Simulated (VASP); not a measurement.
Input of a VASP 6.6.1 run:

INCAR

```
ALGO = Fast
EDIFF = 1E-6
EDIFFG = -0.01
ENCUT = 600
GGA = PE
IBRION = 2
ISIF = 3
ISMEAR = 0
LASPH = T
LCHARG = F
LREAL = F
LWAVE = F
NELM = 100
NSW = 100
PREC = Accurate
SIGMA = 0.02
```

Contents of KPOINTS:

```
k-points
0
Gamma
  9 9 4
```

The input POSCAR:

```
ZrSeS
1.0
    3.7417099738      0.0000000000      0.0000000000
   -1.8708549869      3.2404158909      0.0000000000
    0.0000000000      0.0000000000      6.7935830549
Zr Se S
1 1 1
Direct
    0.6666666667      0.3333333333      0.0123100711
    0.3333333333      0.6666666667      0.7711039382
    0.0000000000      0.0000000000      0.2165860107
```

Potentials or basis: VASP PAW PBE potentials, release 64 (Zr_sv, Se, S).

Run with:

```console
$ cat potpaw_PBE.64/Zr_sv/POTCAR potpaw_PBE.64/Se/POTCAR potpaw_PBE.64/S/POTCAR > POTCAR
$ mpirun -np 1 vasp_std > vasp.out
```

Task: What does it give for the relaxed volume?

Result: 27.48 Å³/atom.

Task: Predict the relaxed cell.

Result: a = 3.742 Å, b = 3.742 Å, c = 6.796 Å, α = 90.00°, β = 90.00°, γ = 120.00°.

Forces on the atoms (eV/Å):
```
Zr   0.000  0.000  0.006
Se   0.000  0.000 -0.004
S    0.000  0.000 -0.002
```

Caveat: this functional lacks dispersion, which binds the layers, so the pressure and a relaxed spacing across them are unreliable.

The PBE cell relaxation behind this (3 atoms in its input) took 99 s (wall time) on one MPI rank of AMD EPYC 9R45 (Zen 5). The host was shared with other jobs, which can slow a run.
